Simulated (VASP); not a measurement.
# K3Ba (P1) in VASP: notebook

The runs below take K3Ba through single point, with r2SCAN.

All numbers are computed with VASP 6.6.1; they aren't measurements. Logs are shortened: lines on timing, memory, paths and dates and some standing lists are left out, and cuts for length are marked.

### 1 The cell of the first run

The typed cell holds 4 atoms: a = 6.594 Å, b = 6.556 Å, c = 6.683 Å, α = 87.33°, β = 87.80°, γ = 91.03°.

### 2 Single point, r2SCAN

Input file POSCAR:

```
K3Ba
1.0
    6.5921900000     -0.0605000000      0.1280800000
   -0.0605000000      6.5541700000      0.1551000000
    0.1280800000      0.1551000000      6.6804200000
K Ba
3 1
Direct
    0.0222411733      0.5111226471      0.4865447193
    0.4838300000      0.0313900000      0.4844300000
    0.5046100000      0.5198200000      0.0191900000
    0.0141000000      0.9838900000      0.9924700000
```

Input file INCAR.step1:

```
SYSTEM = K3Ba
PREC     = Accurate       ! precision mode
ENCUT    = 520            ! plane-wave cutoff, eV
ISMEAR   = 1              ! smearing method
SIGMA    = 0.15           ! smearing width, eV
LREAL    = .FALSE.        ! projectors in reciprocal space
LASPH    = .TRUE.         ! aspherical terms in the spheres
NELM     = 100            ! most SCF steps
NBANDS   = 26             ! bands
GGA      = PE             ! functional
ALGO     = Normal         ! electronic algorithm
EDIFF    = 1E-4           ! SCF threshold, eV
LWAVE    = .TRUE.         ! write WAVECAR
LCHARG   = .FALSE.        ! write CHGCAR
```

Input file INCAR.step2:

```
SYSTEM = K3Ba
PREC     = Accurate       ! precision mode
ENCUT    = 520            ! plane-wave cutoff, eV
EDIFF    = 1E-7           ! SCF threshold, eV
ISMEAR   = 1              ! smearing method
SIGMA    = 0.15           ! smearing width, eV
LREAL    = .FALSE.        ! projectors in reciprocal space
LASPH    = .TRUE.         ! aspherical terms in the spheres
NELM     = 100            ! most SCF steps
ALGO     = Normal         ! electronic algorithm
ISIF     = 2              ! what is computed and relaxed
LWAVE    = .FALSE.        ! write WAVECAR
LCHARG   = .FALSE.        ! write CHGCAR
METAGGA  = R2SCAN         ! meta-GGA
LMIXTAU  = .TRUE.       
NBANDS   = 26             ! bands
ISTART   = 1
```

Input file KPOINTS:

```
regular mesh
0
G
  3 3 3
  0 0 0
```

Potentials or basis: VASP PAW PBE potentials, release 64 (K_sv, Ba_sv).

Command:

```
$ cat potpaw_PBE.64/K_sv/POTCAR potpaw_PBE.64/Ba_sv/POTCAR > POTCAR
$ cp INCAR.step1 INCAR
$ mpirun -np 1 vasp_std > vasp.out
$ cp INCAR.step2 INCAR
$ mpirun -np 1 vasp_std > vasp.out
```

OUTCAR:

```text
SYSTEM = K3Ba
   PREC = Accurate
   ENCUT = 520
   EDIFF = 1E-7
   ISMEAR = 1
   LREAL = .FALSE.
   LASPH = .TRUE.
   NELM = 100
   ISIF = 2
   METAGGA = R2SCAN
   ISTART = 1

 ion  position               nearest neighbor table
   1  0.022  0.511  0.487-
   2  0.484  0.031  0.484-
   3  0.505  0.520  0.019-
   4  0.014  0.984  0.992-

  LATTYP: Found a triclinic cell.
 ALAT       =     6.6834476038
 B/A-ratio  =     1.3677529505
 C/A-ratio  =     3.0177574513
 COS(alpha) =     0.0048877511
 COS(beta)  =     0.6805429295
 COS(gamma) =     0.6976550108

  Lattice vectors:

 A1 = (  -0.1280800000,  -0.1551000000,  -6.6804200000)
 A2 = (  -0.1885800000,   6.3990700000,  -6.5253200000)
 A3 = (   6.4570300000, -13.4790400000, -13.5429600000)

Analysis of symmetry for initial positions (statically):
=====================================================================
 Subroutine PRICEL returns:
 Original cell was already a primitive cell.

 Routine SETGRP: Setting up the symmetry group for a
 triclinic supercell.

 Subroutine GETGRP returns: Found  1 space group operations
 (whereof  1 operations were pure point group operations)
 out of a pool of  2 trial point group operations.

The static configuration has the point symmetry C_1 .

Analysis of symmetry for dynamics (positions and initial velocities):
=====================================================================
 Subroutine PRICEL returns:
 Original cell was already a primitive cell.

 Routine SETGRP: Setting up the symmetry group for a
 triclinic supercell.

 Subroutine GETGRP returns: Found  1 space group operations
 (whereof  1 operations were pure point group operations)
 out of a pool of  2 trial point group operations.

The dynamic configuration has the point symmetry C_1 .

 Subroutine INISYM returns: Found  1 space group operations
 (whereof  1 operations are pure point group operations),
 and found     1 'primitive' translations

----------------------------------------------------------------------------------------

                                     Primitive cell

  volume of cell :     288.3435

  direct lattice vectors                    reciprocal lattice vectors
     6.592190000 -0.060500000  0.128080000     0.151765349  0.001470575 -0.002943856
    -0.060500000  6.554170000  0.155100000     0.001470575  0.152672743 -0.003572813
     0.128080000  0.155100000  6.680420000    -0.002943856 -0.003572813  0.149830578

  length of vectors
     6.593711681  6.556284058  6.683447604     0.151801022  0.152721623  0.149902080

  position of ions in fractional coordinates (direct lattice)
     0.022241173  0.511122647  0.486544719
     0.483830000  0.031390000  0.484430000
     0.504610000  0.519820000  0.019190000
     0.014100000  0.983890000  0.992470000

  ion indices of the primitive-cell ions
   primitive index   ion index
                 1           1
                 2           2
                 3           3
                 4           4

----------------------------------------------------------------------------------------

 KPOINTS: regular mesh

Automatic generation of k-mesh.
 Grid dimensions read from file:
 generate k-points for:    3    3    3

 Generating k-lattice:

  Cartesian coordinates                     Fractional coordinates (reciprocal lattice)
     0.050588450  0.000490192 -0.000981285     0.333333333  0.000000000 -0.000000000
     0.000490192  0.050890914 -0.001190938     0.000000000  0.333333333 -0.000000000
    -0.000981285 -0.001190938  0.049943526     0.000000000 -0.000000000  0.333333333

  Length of vectors
     0.050600341  0.050907208  0.049967360

  Shift w.r.t. Gamma in fractional coordinates (k-lattice)
     0.000000000  0.000000000  0.000000000

 Subroutine IBZKPT returns following result:
 ===========================================

 Found     14 irreducible k-points:

 Following reciprocal coordinates:
            Coordinates               Weight
  0.000000  0.000000  0.000000      1.000000
  0.333333  0.000000  0.000000      2.000000
 -0.000000  0.333333  0.000000      2.000000
  0.333333  0.333333 -0.000000      2.000000
 -0.333333  0.333333  0.000000      2.000000
  0.000000 -0.000000  0.333333      2.000000
  0.333333 -0.000000  0.333333      2.000000
 -0.333333 -0.000000  0.333333      2.000000
  0.000000  0.333333  0.333333      2.000000
  0.333333  0.333333  0.333333      2.000000
 -0.333333  0.333333  0.333333      2.000000
  0.000000 -0.333333  0.333333      2.000000
  0.333333 -0.333333  0.333333      2.000000
 -0.333333 -0.333333  0.333333      2.000000
   k-points           NKPTS =     14   k-points in BZ     NKDIM =     14   number of bands    NBANDS=     26
   number of dos      NEDOS =    301   number of ions     NIONS =      4
   total plane-waves  NPLWV = 125000
   dimension x,y,z NGX =    50 NGY =   50 NGZ =   50
   dimension x,y,z NGXF=   100 NGYF=  100 NGZF=  100
   ions per type =               3   1
   NGX,Y,Z   is equivalent  to a cutoff of  12.61, 12.68, 12.44 a.u.
   NGXF,Y,Z  is equivalent  to a cutoff of  25.21, 25.36, 24.87 a.u.
 SYSTEM =  K3Ba
   PREC   = accura    normal or accurate (medium, high low for compatibility)
   ISTART =      1    job   : 0-new  1-cont  2-samecut
   ICHARG =      0    charge: 1-file 2-atom 10-const
   ISPIN  =      1    spin polarized calculation?
   LNONCOLLINEAR =      F non collinear calculations
   LSORBIT =      F    spin-orbit coupling
   LASPH  =      T    aspherical Exc in radial PAW
   ENCUT  =  520.0 eV  38.22 Ry    6.18 a.u.  12.26 12.19 12.43*2*pi/ulx,y,z
   NELM   =    100;   NELMIN=  2; NELMDL=  0     # of ELM steps
   EDIFF  = 0.1E-06   stopping-criterion for ELM
   LREAL  =      F    real-space projection
   EDIFFG = 0.1E-05   stopping-criterion for IOM
   NSW    =      0    number of steps for IOM
   IBRION =     -1    ionic relax: 0-MD 1-quasi-New 2-CG
   NFREE  =      0    steps in history (QN), initial steepest desc. (CG)
   ISIF   =      2    stress and relaxation
   ISYM   =      2    0-nonsym 1-usesym 2-fastsym
   POTIM  = 0.5000    time-step for ionic-motion
   TEBEG  =    0.0;   TEEND  =   0.0 temperature during run
   PSTRESS=    0.0 pullay stress
   NELECT =      37.0000    total number of electrons
   NUPDOWN=      -1.0000    fix difference up-down
   EMIN   =  10.00;   EMAX   =-10.00  energy-range for DOS
   EFERMI =   0.00;   METHOD = LEGACY
   ISMEAR =     1;   SIGMA  =   0.15  broadening in eV -4-tet -1-fermi 0-gaus
   EFERMI_NEDOS =   21; number of points for ismear=-14 and -15
   IALGO  =     38    algorithm
   IMIX   =      4    mixing-type and parameters
     AMIX     =   0.40;   BMIX     =  1.00
     AMIX_MAG =   1.60;   BMIX_MAG =  1.00
  volume/ion in A,a.u.               =      72.09       486.46
  Fermi-wavevector in a.u.,A,eV,Ry     =   0.825731  1.560406  9.276887  0.681832
  Thomas-Fermi vector in A             =   1.937641
   LORBIT       =      0    0 simple, 1 ext, 2 COOP (PROOUT), +10 PAW based schemes
   METAGGA = R2SCAN    functional components
   LHFCALC =     F    Hartree Fock is set to
   AEXX    =    0.0000 exact exchange contribution
   IVDW    =     0    specifies the selected vdW correction
   LEPSILON=     F    determine dielectric tensor
   LRPA    =     F    only Hartree local field effects (RPA)
 non-spin polarized calculation
 Methfessel and Paxton  Order N= 1 SIGMA  =   0.15
  energy-cutoff  :      520.00
  volume of cell :      288.34
 maximum number of plane-waves:      7789
 NGX is ok and might be reduce to    50
   NGX = 25   NGY = 25   NGZ = 25

 number of electron      37.0000000 magnetization

 Free energy of the ion-electron system (eV)
  ---------------------------------------------------
  ext. energy  EPLUGINS =         0.00000000
  ---------------------------------------------------
  free energy    TOTEN  =       -43.85738788 eV

  energy without entropy =      -43.84307529  energy(sigma->0) =      -43.85261701

 E-fermi :   0.2116     XC(G=0):  -6.3601

 val. band max:        0.2044143165   @ k =  -0.3333  -0.3333   0.3333
 cond. band min:       0.2178202536   @ k =  -0.3333   0.3333   0.3333
 fundamental gap:      0.0134059370
 Fermi energy:         0.2116238945

 k-point     1 :       0.0000    0.0000    0.0000
  band No.  band energies     occupation
      1     -33.0288      2.00000
      2     -33.0242      2.00000
      3     -33.0190      2.00000
      4     -30.7818      2.00000
      5     -15.7845      2.00000
      6     -15.7759      2.00000
[... 18 lines left out ...]
     25       1.7956     -0.00000
     26       1.8514     -0.00000

 k-point     2 :       0.3333    0.0000    0.0000
  band No.  band energies     occupation
      1     -33.0284      2.00000
      2     -33.0241      2.00000
      3     -33.0194      2.00000
      4     -30.7818      2.00000
      5     -15.7783      2.00000
      6     -15.7636      2.00000
[... 18 lines left out ...]
     25       2.1570     -0.00000
     26       2.4097     -0.00000

 k-point     3 :      -0.0000    0.3333    0.0000
  band No.  band energies     occupation
      1     -33.0278      2.00000
      2     -33.0250      2.00000
      3     -33.0191      2.00000
      4     -30.7818      2.00000
      5     -15.7763      2.00000
      6     -15.7629      2.00000
[... 18 lines left out ...]
     25       2.1284     -0.00000
     26       2.4219     -0.00000

 k-point     4 :       0.3333    0.3333   -0.0000
  band No.  band energies     occupation
      1     -33.0276      2.00000
      2     -33.0248      2.00000
      3     -33.0195      2.00000
      4     -30.7818      2.00000
      5     -15.7765      2.00000
      6     -15.7588      2.00000
[... 18 lines left out ...]
     25       2.2700     -0.00000
     26       2.4463     -0.00000
[... 206 lines left out ...]
      1     -33.0274      2.00000
      2     -33.0251      2.00000
      3     -33.0193      2.00000
      4     -30.7818      2.00000
      5     -15.7740      2.00000
      6     -15.7572      2.00000
[... 18 lines left out ...]
     25       2.2610     -0.00000
     26       2.5275     -0.00000

 k-point    13 :       0.3333   -0.3333    0.3333
  band No.  band energies     occupation
      1     -33.0273      2.00000
      2     -33.0250      2.00000
      3     -33.0195      2.00000
      4     -30.7818      2.00000
      5     -15.7869      2.00000
      6     -15.7650      2.00000
[... 18 lines left out ...]
     25       2.1732     -0.00000
     26       2.2418     -0.00000

 k-point    14 :      -0.3333   -0.3333    0.3333
  band No.  band energies     occupation
      1     -33.0273      2.00000
      2     -33.0250      2.00000
      3     -33.0195      2.00000
      4     -30.7818      2.00000
      5     -15.7823      2.00000
      6     -15.7629      2.00000
[... 18 lines left out ...]
     25       2.2053     -0.00000
     26       2.2626     -0.00000

------------------------ aborting loop because EDIFF is reached ----------------------------------------

  FORCE on cell =-STRESS in cart. coord.  units (eV):
  Direction    XX          YY          ZZ          XY          YZ          ZX
  --------------------------------------------------------------------------------------
  -------------------------------------------------------------------------------------
  Total        0.5285845      0.4958417      0.5146086      0.0493415     -0.1959848     -0.1441212
  in kB        2.9370736      2.7551387      2.8594166      0.2741657     -1.0889871     -0.8008080
  external PRESSURE =       2.8505430 kB  Pullay stress =       0.0000000 kB

 VOLUME and BASIS-vectors are now :
 -----------------------------------------------------------------------------
  energy-cutoff  :      520.00
  volume of cell :      288.34
      direct lattice vectors                 reciprocal lattice vectors
     6.592190000 -0.060500000  0.128080000     0.151765349  0.001470575 -0.002943856
    -0.060500000  6.554170000  0.155100000     0.001470575  0.152672743 -0.003572813
     0.128080000  0.155100000  6.680420000    -0.002943856 -0.003572813  0.149830578

 POSITION                                       TOTAL-FORCE (eV/Angst)
 -----------------------------------------------------------------------------------
      0.17801      3.42410      3.33245        -0.103977     -0.056395      0.101342
      3.24965      0.25160      3.30303         0.162186     -0.044179      0.070156
      3.29749      3.37944      0.27345         0.061941     -0.091447     -0.121059
      0.16054      6.60166      6.78452        -0.120150      0.192021     -0.050439
 -----------------------------------------------------------------------------------
    total drift:                               -0.000061     -0.000315     -0.000238

  FREE ENERGIE OF THE ION-ELECTRON SYSTEM (eV)
  ---------------------------------------------------
  free  energy   TOTEN  =       -43.8573878783 eV

  energy  without entropy=      -43.8430752868  energy(sigma->0) =      -43.85261701
```

Run time: 4.7 min. Hardware: 1 thread of AMD EPYC 9R45 (Zen 5), shared host; peak memory 0.4 GiB.

What came out:

```
Free energy            : -43.8574 eV
Pressure               : 0.3 GPa
Largest force          : 0.232 eV/Å
Band gap on the k mesh : zero (an odd number of electrons rules out a gap without spin polarisation)
```

Forces on the atoms (eV/Å):
```
K   -0.104 -0.056  0.101
K    0.162 -0.044  0.070
K    0.062 -0.091 -0.121
Ba  -0.120  0.192 -0.050
```

Stress tensor (GPa, compression positive):
```
 0.29  0.03 -0.08
 0.03  0.28 -0.11
-0.08 -0.11  0.29
```

Levels at points of the mesh, in eV from the Fermi level:
| k point | band 17 | band 18 | band 19 | band 20 | band 21 | band 22 |
| --- | --- | --- | --- | --- | --- | --- |
| (0.00, 0.00, 0.00) | -2.42 | 0.11 | 0.11 | 1.13 | 1.19 | 1.23 |

Caveat: the PAW data sets were made with another functional, which shifts forces and pressure a little; spin-orbit coupling is left out, which moves the levels of the heavy elements.

### 3 Single point, r2SCAN

POSCAR, as its differences from that of step 2:

```diff
@@ -8,3 +8,3 @@
 Direct
-    0.0222411733      0.5111226471      0.4865447193
+    0.0260353070      0.5111594115      0.4864711229
     0.4838300000      0.0313900000      0.4844300000
```

Input file INCAR.step1:

```
SYSTEM = K3Ba
PREC = Accurate
ENCUT = 520
ISMEAR = 1
SIGMA = 0.15
LREAL = .FALSE.
LASPH = .TRUE.
NELM = 60
NBANDS = 26
GGA = PE
ALGO = Normal
EDIFF = 1E-4
LWAVE = .TRUE.
LCHARG = .FALSE.
```

Input file INCAR.step2:

```
SYSTEM = K3Ba
PREC = Accurate
ENCUT = 520
EDIFF = 1E-6
ISMEAR = 1
SIGMA = 0.15
LREAL = .FALSE.
LASPH = .TRUE.
NELM = 60
ALGO = Normal
ISIF = 2
LWAVE = .FALSE.
LCHARG = .FALSE.
METAGGA = R2SCAN
LMIXTAU = .TRUE.
NBANDS = 26
ISTART = 1
```

Input file KPOINTS:

```
Automatic mesh
0
G
  3 3 3
  0 0 0
```

Potentials or basis: VASP PAW PBE potentials, release 64 (K_sv, Ba_sv).

Command:

```
$ cat potpaw_PBE.64/K_sv/POTCAR potpaw_PBE.64/Ba_sv/POTCAR > POTCAR
$ cp INCAR.step1 INCAR
$ mpirun -np 1 vasp_std > vasp.out
$ cp INCAR.step2 INCAR
$ mpirun -np 1 vasp_std > vasp.out
```

It took 3.7 min on 1 thread of AMD EPYC 9R45 (Zen 5), shared host; peak memory 0.4 GiB.

Results (log left out):

```
Free energy            : -43.8546 eV
Pressure               : 0.3 GPa
Largest force          : 0.233 eV/Å
Band gap on the k mesh : zero (an odd number of electrons rules out a gap without spin polarisation)
```

Forces in eV/Å, atoms in the order of the input:
```
K   -0.116 -0.056  0.102
K    0.169 -0.044  0.070
K    0.069 -0.091 -0.123
Ba  -0.122  0.192 -0.050
```

Stress tensor (GPa, compression positive):
```
 0.30  0.02 -0.08
 0.02  0.28 -0.11
-0.08 -0.11  0.29
```

Levels at points of the mesh, in eV from the Fermi level:
| k point | band 16 | band 17 | band 18 | band 19 | band 20 | band 21 | band 22 | band 23 |
| --- | --- | --- | --- | --- | --- | --- | --- | --- |
| (0.00, 0.00, 0.00) | -15.68 | -2.42 | 0.11 | 0.11 | 1.13 | 1.19 | 1.23 | 1.24 |

Caveat: the PAW data sets were made with another functional, which shifts forces and pressure a little; spin-orbit coupling is left out, which moves the levels of the heavy elements.

### 4 Single point, r2SCAN

POSCAR, as its differences from that of step 3:

```diff
@@ -8,3 +8,3 @@
 Direct
-    0.0260353070      0.5111594115      0.4864711229
+    0.0199646930      0.5111005885      0.4865888771
     0.4838300000      0.0313900000      0.4844300000
```

Input file INCAR.step1:

```
SYSTEM = K3Ba
PREC = Accurate ; ENCUT = 520
ISMEAR = 1 ; SIGMA = 0.15
LREAL = .False. ; LASPH = .True.
NELM = 80 ; NBANDS = 26
GGA = PE ; ALGO = Normal
EDIFF = 1E-4 ; LWAVE = .True.
LCHARG = .False.
```

Input file INCAR.step2:

```
SYSTEM = K3Ba
PREC = Accurate ; ENCUT = 520
EDIFF = 1E-7 ; ISMEAR = 1
SIGMA = 0.15 ; LREAL = .False.
LASPH = .True. ; NELM = 80
ALGO = Normal ; ISIF = 2
LWAVE = .False. ; LCHARG = .True.
METAGGA = R2SCAN ; LMIXTAU = .True.
LELF = .True. ; LVHAR = .True.
NBANDS = 26 ; ISTART = 1
```

Input file KPOINTS:

```
Automatic mesh
0
Gamma
  3 3 3
  0 0 0
```

Command:

```
$ cat potpaw_PBE.64/K_sv/POTCAR potpaw_PBE.64/Ba_sv/POTCAR > POTCAR
$ cp INCAR.step1 INCAR
$ mpirun -np 1 vasp_std > vasp.out
$ cp INCAR.step2 INCAR
$ mpirun -np 1 vasp_std > vasp.out
```

Run time: 3.9 min. Hardware: 1 thread of AMD EPYC 9R45 (Zen 5), shared host; peak memory 0.4 GiB.

It converged, with:

* Free energy: -43.8589 eV
* Pressure: 0.3 GPa
* Largest force: 0.232 eV/Å
* Band gap on the k mesh: zero (an odd number of electrons rules out a gap without spin polarisation)

Forces in eV/Å, atoms in the order of the input:
```
K   -0.097 -0.056  0.101
K    0.158 -0.044  0.070
K    0.058 -0.091 -0.120
Ba  -0.119  0.192 -0.051
```

Stress tensor (GPa, compression positive):
```
 0.29  0.03 -0.08
 0.03  0.27 -0.11
-0.08 -0.11  0.28
```

Levels at points of the mesh, in eV from the Fermi level:
| k point | band 15 | band 16 | band 17 | band 18 | band 19 | band 20 | band 21 | band 22 | band 23 | band 24 |
| --- | --- | --- | --- | --- | --- | --- | --- | --- | --- | --- |
| (0.00, 0.00, 0.00) | -15.68 | -15.68 | -2.42 | 0.11 | 0.11 | 1.13 | 1.19 | 1.23 | 1.24 | 1.48 |

Caveat: the PAW data sets were made with another functional, which shifts forces and pressure a little; spin-orbit coupling is left out, which moves the levels of the heavy elements.

### 5 Overview

```tsv
cell	gap on the mesh (eV)	pressure (GPa)	largest force (eV/Å)
as given, atomic positions A	none	0.3	0.23
as given, atomic positions B	none	0.3	0.23
as given, atomic positions C	none	0.3	0.23
```

Alike in all rows: task single point; level r2SCAN; potentials or basis VASP PAW PBE potentials, release 64 (K_sv, Ba_sv); no spin polarisation; k mesh 3 × 3 × 3; cutoff (eV) 520; smearing methfessel-paxton 0.15 eV.

Caveats: the PAW data sets were made with another functional, which shifts forces and pressure a little; spin-orbit coupling is left out, which moves the levels of the heavy elements.

Total energies depend on the potentials used, so only differences within one code and one set of settings carry meaning.
